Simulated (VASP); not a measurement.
# YbSn3 (Pm-3m) in VASP: further runs

Runs on YbSn3. Level: PBEsol. Tasks: single point.

Everything below comes from runs of VASP 6.6.1. Logs are shortened: lines on timing, memory, paths and dates and some standing lists are left out, and cuts for length are marked.

## (1) The crystal as given

The structure is cubic, space group Pm-3m (No. 221). The conventional cell has a = 4.861 Å, b = 4.861 Å, c = 4.861 Å, α = 90.00°, β = 90.00°, γ = 90.00°. Yb (site symmetry m-3m) is surrounded by 12 Sn at 3.44 Å. Around Sn (site symmetry 4/mmm) lie 4 Yb at 3.44 Å and 8 Sn at 3.44 Å.

## (2) Single point, PBEsol

INCAR

```
SYSTEM = YbSn3
PREC = Accurate ; ENCUT = 520
EDIFF = 1E-6 ; ISMEAR = -1
SIGMA = 0.05 ; LREAL = .FALSE.
LASPH = .TRUE. ; NELM = 100
ALGO = Normal ; ISIF = 2
LWAVE = .FALSE. ; LCHARG = .FALSE.
GGA = PS ; NBANDS = 41
```

KPOINTS

```
regular mesh
0
G
  5 5 5
  0 0 0
```

POSCAR

```
YbSn3
1.0
    4.8610000000      0.0000000000      0.0000000000
    0.0000000000      4.8610000000      0.0000000000
    0.0000000000      0.0000000000      4.8610000000
Yb Sn
1 3
Direct
    0.0000000000      0.0000000000      0.0000000000
    0.0000000000      0.5000000000      0.5000000000
    0.5000000000      0.0000000000      0.5000000000
    0.5000000000      0.5000000000      0.0000000000
```

Potentials or basis: VASP PAW PBE potentials, release 64 (Yb, Sn_d).

Command:

```console
$ cat potpaw_PBE.64/Yb/POTCAR potpaw_PBE.64/Sn_d/POTCAR > POTCAR
$ mpirun -np 1 vasp_std > vasp.out
```

OUTCAR:

```text
SYSTEM = YbSn3
   PREC = Accurate
   ENCUT = 520
   EDIFF = 1E-6
   ISMEAR = -1
   LREAL = .FALSE.
   LASPH = .TRUE.
   NELM = 100
   ISIF = 2
   GGA = PS

 ion  position               nearest neighbor table
   1  0.000  0.000  0.000-   2 3.44   3 3.44   4 3.44   2 3.44   3 3.44   2 3.44   4 3.44   2 3.44
                             3 3.44   4 3.44   3 3.44   4 3.44
   2  0.000  0.500  0.500-   1 3.44   3 3.44   4 3.44   1 3.44   4 3.44   1 3.44   3 3.44   1 3.44
                             3 3.44   4 3.44   4 3.44   3 3.44
   3  0.500  0.000  0.500-   1 3.44   2 3.44   4 3.44   1 3.44   4 3.44   2 3.44   4 3.44   4 3.44
                             1 3.44   2 3.44   1 3.44   2 3.44
   4  0.500  0.500  0.000-   1 3.44   2 3.44   3 3.44   2 3.44   3 3.44   1 3.44   3 3.44   3 3.44
                             1 3.44   2 3.44   2 3.44   1 3.44

  LATTYP: Found a simple cubic cell.
 ALAT       =     4.8610000000

  Lattice vectors:

 A1 = (   4.8610000000,   0.0000000000,   0.0000000000)
 A2 = (   0.0000000000,   4.8610000000,   0.0000000000)
 A3 = (   0.0000000000,   0.0000000000,   4.8610000000)

Analysis of symmetry for initial positions (statically):
=====================================================================
 Subroutine PRICEL returns:
 Original cell was already a primitive cell.

 Routine SETGRP: Setting up the symmetry group for a
 simple cubic supercell.

 Subroutine GETGRP returns: Found 48 space group operations
 (whereof 48 operations were pure point group operations)
 out of a pool of 48 trial point group operations.

The static configuration has the point symmetry O_h .

Analysis of symmetry for dynamics (positions and initial velocities):
=====================================================================
 Subroutine PRICEL returns:
 Original cell was already a primitive cell.

 Routine SETGRP: Setting up the symmetry group for a
 simple cubic supercell.

 Subroutine GETGRP returns: Found 48 space group operations
 (whereof 48 operations were pure point group operations)
 out of a pool of 48 trial point group operations.

The dynamic configuration has the point symmetry O_h .

 Subroutine INISYM returns: Found 48 space group operations
 (whereof 48 operations are pure point group operations),
 and found     1 'primitive' translations

----------------------------------------------------------------------------------------

                                     Primitive cell

  volume of cell :     114.8621

  direct lattice vectors                    reciprocal lattice vectors
     4.861000000  0.000000000  0.000000000     0.205718988  0.000000000  0.000000000
     0.000000000  4.861000000  0.000000000     0.000000000  0.205718988  0.000000000
     0.000000000  0.000000000  4.861000000     0.000000000  0.000000000  0.205718988

  length of vectors
     4.861000000  4.861000000  4.861000000     0.205718988  0.205718988  0.205718988

  position of ions in fractional coordinates (direct lattice)
     0.000000000  0.000000000  0.000000000
     0.000000000  0.500000000  0.500000000
     0.500000000  0.000000000  0.500000000
     0.500000000  0.500000000  0.000000000

  ion indices of the primitive-cell ions
   primitive index   ion index
                 1           1
                 2           2
                 3           3
                 4           4

----------------------------------------------------------------------------------------

 KPOINTS: regular mesh

Automatic generation of k-mesh.
 Grid dimensions read from file:
 generate k-points for:    5    5    5

 Generating k-lattice:

  Cartesian coordinates                     Fractional coordinates (reciprocal lattice)
     0.041143798  0.000000000  0.000000000     0.200000000  0.000000000  0.000000000
     0.000000000  0.041143798  0.000000000     0.000000000  0.200000000  0.000000000
     0.000000000  0.000000000  0.041143798     0.000000000  0.000000000  0.200000000

  Length of vectors
     0.041143798  0.041143798  0.041143798

  Shift w.r.t. Gamma in fractional coordinates (k-lattice)
     0.000000000  0.000000000  0.000000000

 Subroutine IBZKPT returns following result:
 ===========================================

 Found     10 irreducible k-points:

 Following reciprocal coordinates:
            Coordinates               Weight
  0.000000  0.000000  0.000000      1.000000
  0.200000  0.000000  0.000000      6.000000
  0.400000  0.000000  0.000000      6.000000
  0.200000  0.200000  0.000000     12.000000
  0.400000  0.200000  0.000000     24.000000
  0.400000  0.400000  0.000000     12.000000
  0.200000  0.200000  0.200000      8.000000
  0.400000  0.200000  0.200000     24.000000
  0.400000  0.400000  0.200000     24.000000
  0.400000  0.400000  0.400000      8.000000
   k-points           NKPTS =     10   k-points in BZ     NKDIM =     10   number of bands    NBANDS=     41
   number of dos      NEDOS =    301   number of ions     NIONS =      4
   total plane-waves  NPLWV =  46656
   dimension x,y,z NGX =    36 NGY =   36 NGZ =   36
   dimension x,y,z NGXF=    72 NGYF=   72 NGZF=   72
   ions per type =               1   3
   NGX,Y,Z   is equivalent  to a cutoff of  12.31, 12.31, 12.31 a.u.
   NGXF,Y,Z  is equivalent  to a cutoff of  24.62, 24.62, 24.62 a.u.
 SYSTEM =  YbSn3
   PREC   = accura    normal or accurate (medium, high low for compatibility)
   ISTART =      0    job   : 0-new  1-cont  2-samecut
   ICHARG =      2    charge: 1-file 2-atom 10-const
   ISPIN  =      1    spin polarized calculation?
   LNONCOLLINEAR =      F non collinear calculations
   LSORBIT =      F    spin-orbit coupling
   LASPH  =      T    aspherical Exc in radial PAW
   ENCUT  =  520.0 eV  38.22 Ry    6.18 a.u.   9.04  9.04  9.04*2*pi/ulx,y,z
   NELM   =    100;   NELMIN=  2; NELMDL= -5     # of ELM steps
   EDIFF  = 0.1E-05   stopping-criterion for ELM
   LREAL  =      F    real-space projection
   EDIFFG = 0.1E-04   stopping-criterion for IOM
   NSW    =      0    number of steps for IOM
   IBRION =     -1    ionic relax: 0-MD 1-quasi-New 2-CG
   NFREE  =      0    steps in history (QN), initial steepest desc. (CG)
   ISIF   =      2    stress and relaxation
   ISYM   =      2    0-nonsym 1-usesym 2-fastsym
   POTIM  = 0.5000    time-step for ionic-motion
   TEBEG  =    0.0;   TEEND  =   0.0 temperature during run
   PSTRESS=    0.0 pullay stress
   NELECT =      66.0000    total number of electrons
   NUPDOWN=      -1.0000    fix difference up-down
   EMIN   =  10.00;   EMAX   =-10.00  energy-range for DOS
   EFERMI =   0.00;   METHOD = LEGACY
   ISMEAR =    -1;   SIGMA  =   0.05  broadening in eV -4-tet -1-fermi 0-gaus
   EFERMI_NEDOS =   21; number of points for ismear=-14 and -15
   IALGO  =     38    algorithm
   IMIX   =      4    mixing-type and parameters
     AMIX     =   0.40;   BMIX     =  1.00
     AMIX_MAG =   1.60;   BMIX_MAG =  1.00
  volume/ion in A,a.u.               =      28.72       193.78
  Fermi-wavevector in a.u.,A,eV,Ry     =   1.361018  2.571951 25.203022  1.852370
  Thomas-Fermi vector in A             =   2.487630
   LORBIT       =      0    0 simple, 1 ext, 2 COOP (PROOUT), +10 PAW based schemes
   GGA     = PS    functional components
   LHFCALC =     F    Hartree Fock is set to
   AEXX    =    0.0000 exact exchange contribution
   IVDW    =     0    specifies the selected vdW correction
   LEPSILON=     F    determine dielectric tensor
   LRPA    =     F    only Hartree local field effects (RPA)
 non-spin polarized calculation
  energy-cutoff  :      520.00
  volume of cell :      114.86
 maximum number of plane-waves:      3112
   NGX = 19   NGY = 19   NGZ = 19

 number of electron      66.0000032 magnetization

 Free energy of the ion-electron system (eV)
  ---------------------------------------------------
  ext. energy  EPLUGINS =         0.00000000
  ---------------------------------------------------
  free energy    TOTEN  =       -18.23745158 eV

  energy without entropy =      -18.19513833  energy(sigma->0) =      -18.21629495

 E-fermi :   5.9696     XC(G=0): -10.3278

 val. band max:        5.9511555268   @ k =   0.4000   0.2000   0.2000
 cond. band min:       6.1761330135   @ k =   0.4000   0.2000   0.2000
 fundamental gap:      0.2249774867
 Fermi energy:         5.9696075306

 k-point     1 :       0.0000    0.0000    0.0000
  band No.  band energies     occupation
      1     -45.7640      2.00000
      2     -18.0823      2.00000
      3     -18.0823      2.00000
      4     -18.0823      2.00000
      5     -15.3050      2.00000
      6     -15.3037      2.00000
[... 33 lines left out ...]
     40       8.8189      0.00000
     41       8.8189      0.00000

 k-point     2 :       0.2000    0.0000    0.0000
  band No.  band energies     occupation
      1     -45.7640      2.00000
      2     -18.0878      2.00000
      3     -18.0834      2.00000
      4     -18.0834      2.00000
      5     -15.3018      2.00000
      6     -15.2937      2.00000
[... 33 lines left out ...]
     40       9.8410      0.00000
     41       9.8411      0.00000

 k-point     3 :       0.4000    0.0000    0.0000
  band No.  band energies     occupation
      1     -45.7640      2.00000
      2     -18.0968      2.00000
      3     -18.0852      2.00000
      4     -18.0852      2.00000
      5     -15.2985      2.00000
      6     -15.2683      2.00000
[... 33 lines left out ...]
     40       9.5251      0.00000
     41      10.9060      0.00000

 k-point     4 :       0.2000    0.2000    0.0000
  band No.  band energies     occupation
      1     -45.7640      2.00000
      2     -18.0895      2.00000
      3     -18.0868      2.00000
      4     -18.0844      2.00000
      5     -15.2882      2.00000
      6     -15.2880      2.00000
[... 209 lines left out ...]
     40       9.8218      0.00000
     41      11.0350      0.00000

 k-point     9 :       0.4000    0.4000    0.2000
  band No.  band energies     occupation
      1     -45.7639      2.00000
      2     -18.0941      2.00000
      3     -18.0927      2.00000
      4     -18.0888      2.00000
      5     -15.2657      2.00000
      6     -15.2479      2.00000
[... 33 lines left out ...]
     40      10.4559      0.00000
     41      10.6753      0.00000

 k-point    10 :       0.4000    0.4000    0.4000
  band No.  band energies     occupation
      1     -45.7638      2.00000
      2     -18.0926      2.00000
      3     -18.0910      2.00000
      4     -18.0910      2.00000
      5     -15.2675      2.00000
      6     -15.2561      2.00000
[... 33 lines left out ...]
     40      10.8636      0.00000
     41      10.9020      0.00000

------------------------ aborting loop because EDIFF is reached ----------------------------------------

  FORCE on cell =-STRESS in cart. coord.  units (eV):
  Direction    XX          YY          ZZ          XY          YZ          ZX
  --------------------------------------------------------------------------------------
  -------------------------------------------------------------------------------------
  Total       -4.2078083     -4.2078083     -4.2078083     -0.0000000     -0.0000000     -0.0000000
  in kB      -58.6934532    -58.6934532    -58.6934532     -0.0000000     -0.0000000     -0.0000000
  external PRESSURE =     -58.6934532 kB  Pullay stress =       0.0000000 kB

 VOLUME and BASIS-vectors are now :
 -----------------------------------------------------------------------------
  energy-cutoff  :      520.00
  volume of cell :      114.86
      direct lattice vectors                 reciprocal lattice vectors
     4.861000000  0.000000000  0.000000000     0.205718988  0.000000000  0.000000000
     0.000000000  4.861000000  0.000000000     0.000000000  0.205718988  0.000000000
     0.000000000  0.000000000  4.861000000     0.000000000  0.000000000  0.205718988

 POSITION                                       TOTAL-FORCE (eV/Angst)
 -----------------------------------------------------------------------------------
      0.00000      0.00000      0.00000         0.000000      0.000000      0.000000
      0.00000      2.43050      2.43050         0.000000      0.000000      0.000000
      2.43050      0.00000      2.43050         0.000000      0.000000      0.000000
      2.43050      2.43050      0.00000         0.000000      0.000000      0.000000
 -----------------------------------------------------------------------------------
    total drift:                                0.000000      0.000000      0.000000

  FREE ENERGIE OF THE ION-ELECTRON SYSTEM (eV)
  ---------------------------------------------------
  free  energy   TOTEN  =       -18.2374515752 eV

  energy  without entropy=      -18.1951383332  energy(sigma->0) =      -18.21629495
```

It took 78 s on 1 thread of Intel Xeon Platinum 8488C (Sapphire Rapids), shared host; peak memory 0.22 GiB.

What came out:

| Property | Result |
| --- | --- |
| Free energy | -18.2375 eV |
| Pressure | -5.9 GPa |
| Band gap on the k mesh | none (metal or under the smearing width) |

Caveat: the PAW data sets were made with another functional, which shifts forces and pressure a little; without U or exact exchange the f levels are misplaced, which can shift volumes. The run has no spin-orbit coupling, so splittings on Yb are missing.

## (3) Single point, PBEsol

INCAR

```
PREC     = Accurate       # precision mode
ENCUT    = 520            # plane-wave cutoff, eV
EDIFF    = 1E-7           # SCF threshold, eV
ISMEAR   = -1             # smearing method
SIGMA    = 0.05           # smearing width, eV
LREAL    = False          # projectors in reciprocal space
LASPH    = True           # aspherical terms in the spheres
NELM     = 100            # most SCF steps
ALGO     = Normal         # electronic algorithm
ISIF     = 2              # what is computed and relaxed
LWAVE    = False          # write WAVECAR
LCHARG   = False          # write CHGCAR
GGA      = PS             # functional
NBANDS   = 41             # bands
```

KPOINTS

```
Automatic mesh
0
Gamma
  5 5 5
```

POSCAR is that of step 2.

Potentials or basis: VASP PAW PBE potentials, release 64 (Yb, Sn_d).

Command:

```console
$ cat potpaw_PBE.64/Yb/POTCAR potpaw_PBE.64/Sn_d/POTCAR > POTCAR
$ mpirun -np 1 vasp_std > vasp.out
```

OUTCAR:

```text
PREC = Accurate
   ENCUT = 520
   EDIFF = 1E-7
   ISMEAR = -1
   LREAL = False
   LASPH = True
   NELM = 100
   ISIF = 2
   GGA = PS

 ion  position               nearest neighbor table
   1  0.000  0.000  0.000-   2 3.44   3 3.44   4 3.44   2 3.44   3 3.44   2 3.44   4 3.44   2 3.44
                             3 3.44   4 3.44   3 3.44   4 3.44
   2  0.000  0.500  0.500-   1 3.44   3 3.44   4 3.44   1 3.44   4 3.44   1 3.44   3 3.44   1 3.44
                             3 3.44   4 3.44   4 3.44   3 3.44
   3  0.500  0.000  0.500-   1 3.44   2 3.44   4 3.44   1 3.44   4 3.44   2 3.44   4 3.44   4 3.44
                             1 3.44   2 3.44   1 3.44   2 3.44
   4  0.500  0.500  0.000-   1 3.44   2 3.44   3 3.44   2 3.44   3 3.44   1 3.44   3 3.44   3 3.44
                             1 3.44   2 3.44   2 3.44   1 3.44

  LATTYP: Found a simple cubic cell.
 ALAT       =     4.8610000000

  Lattice vectors:

 A1 = (   4.8610000000,   0.0000000000,   0.0000000000)
 A2 = (   0.0000000000,   4.8610000000,   0.0000000000)
 A3 = (   0.0000000000,   0.0000000000,   4.8610000000)

Analysis of symmetry for initial positions (statically):
[... 163 lines left out ...]

 val. band max:        5.9510987516   @ k =   0.4000   0.2000   0.2000
 cond. band min:       6.1760744293   @ k =   0.4000   0.2000   0.2000
 fundamental gap:      0.2249756777
 Fermi energy:         5.9695076771

 k-point     1 :       0.0000    0.0000    0.0000
  band No.  band energies     occupation
      1     -45.7644      2.00000
      2     -18.0826      2.00000
      3     -18.0826      2.00000
      4     -18.0826      2.00000
      5     -15.3050      2.00000
      6     -15.3037      2.00000
[... 429 lines left out ...]
     40      10.8636      0.00000
     41      10.8984      0.00000

------------------------ aborting loop because EDIFF is reached ----------------------------------------

  FORCE on cell =-STRESS in cart. coord.  units (eV):
  Direction    XX          YY          ZZ          XY          YZ          ZX
  --------------------------------------------------------------------------------------
  -------------------------------------------------------------------------------------
  Total       -4.2913738     -4.2913738     -4.2913738      0.0000000      0.0000000     -0.0000000
  in kB      -59.8590843    -59.8590843    -59.8590843      0.0000000      0.0000000     -0.0000000
  external PRESSURE =     -59.8590843 kB  Pullay stress =       0.0000000 kB

 VOLUME and BASIS-vectors are now :
 -----------------------------------------------------------------------------
  energy-cutoff  :      520.00
  volume of cell :      114.86
      direct lattice vectors                 reciprocal lattice vectors
     4.861000000  0.000000000  0.000000000     0.205718988  0.000000000  0.000000000
     0.000000000  4.861000000  0.000000000     0.000000000  0.205718988  0.000000000
     0.000000000  0.000000000  4.861000000     0.000000000  0.000000000  0.205718988

 POSITION                                       TOTAL-FORCE (eV/Angst)
 -----------------------------------------------------------------------------------
      0.00000      0.00000      0.00000         0.000000      0.000000      0.000000
      0.00000      2.43050      2.43050         0.000000      0.000000      0.000000
      2.43050      0.00000      2.43050         0.000000      0.000000      0.000000
      2.43050      2.43050      0.00000         0.000000      0.000000      0.000000
 -----------------------------------------------------------------------------------
    total drift:                                0.000000      0.000000      0.000000

  FREE ENERGIE OF THE ION-ELECTRON SYSTEM (eV)
  ---------------------------------------------------
  free  energy   TOTEN  =       -18.2374516398 eV

  energy  without entropy=      -18.1951485236  energy(sigma->0) =      -18.21630008
```

OSZICAR:

```text
N       E                     dE             d eps       ncg     rms          rms(c)
DAV:   1     0.612130003597E+03    0.61213E+03   -0.29040E+04  1166   0.847E+03
[... 25 lines left out ...]
DAV:  27    -0.182374842906E+02    0.26885E-03   -0.10402E-03  1432   0.324E-01    0.361E-01
DAV:  28    -0.182374652023E+02    0.19088E-04   -0.40595E-04  1480   0.185E-01    0.166E-01
DAV:  29    -0.182374541687E+02    0.11034E-04   -0.20255E-05  1326   0.990E-02    0.112E-01
DAV:  30    -0.182374516523E+02    0.25164E-05   -0.11446E-05  1287   0.847E-02    0.263E-02
DAV:  31    -0.182374518521E+02   -0.19978E-06   -0.67873E-06  1136   0.990E-03    0.155E-02
DAV:  32    -0.182374516769E+02    0.17522E-06   -0.35777E-07   717   0.205E-02    0.116E-02
DAV:  33    -0.182374516398E+02    0.37033E-07   -0.16103E-07   765   0.482E-03
   1 F= -.18237452E+02 E0= -.18216300E+02  d E =-.423031E-01
```

stdout:

```text
POSCAR found type information on POSCAR YbSn
 POSCAR found :  2 types and       4 ions
 scaLAPACK will be used
 -----------------------------------------------------------------------------
|                                                                             |
|                                                                             |
|     You enforced a specific xc type in the INCAR file but a different       |
|     I HOPE YOU KNOW WHAT YOU ARE DOING!                                     |
|                                                                             |
 -----------------------------------------------------------------------------

 LDA part: xc-table for (Slater+PW92), standard interpolation
 POSCAR, INCAR and KPOINTS ok, starting setup
 FFT: planning ... GRIDC
 FFT: planning ... GRID_SOFT
 FFT: planning ... GRID
 WAVECAR not read
 entering main loop
```

It took 87 s on 1 thread of Intel Xeon Platinum 8488C (Sapphire Rapids), shared host; peak memory 0.22 GiB.

Results:

* Free energy: -18.2375 eV
* Pressure: -6.0 GPa
* Band gap on the k mesh: none (metal or under the smearing width)

Levels at points of the mesh, in eV from the Fermi level:
```tsv
k point	band 31	band 32	band 33	band 34	band 35	band 36
(0.00, 0.00, 0.00)	-0.41	-0.41	1.12	2.14	2.14	2.14
```

Caveat: the PAW data sets were made with another functional, which shifts forces and pressure a little; without U or exact exchange the f levels are misplaced, which can shift volumes. Spin polarisation is off, so any magnetic state and its effect on volume and gap are missing.
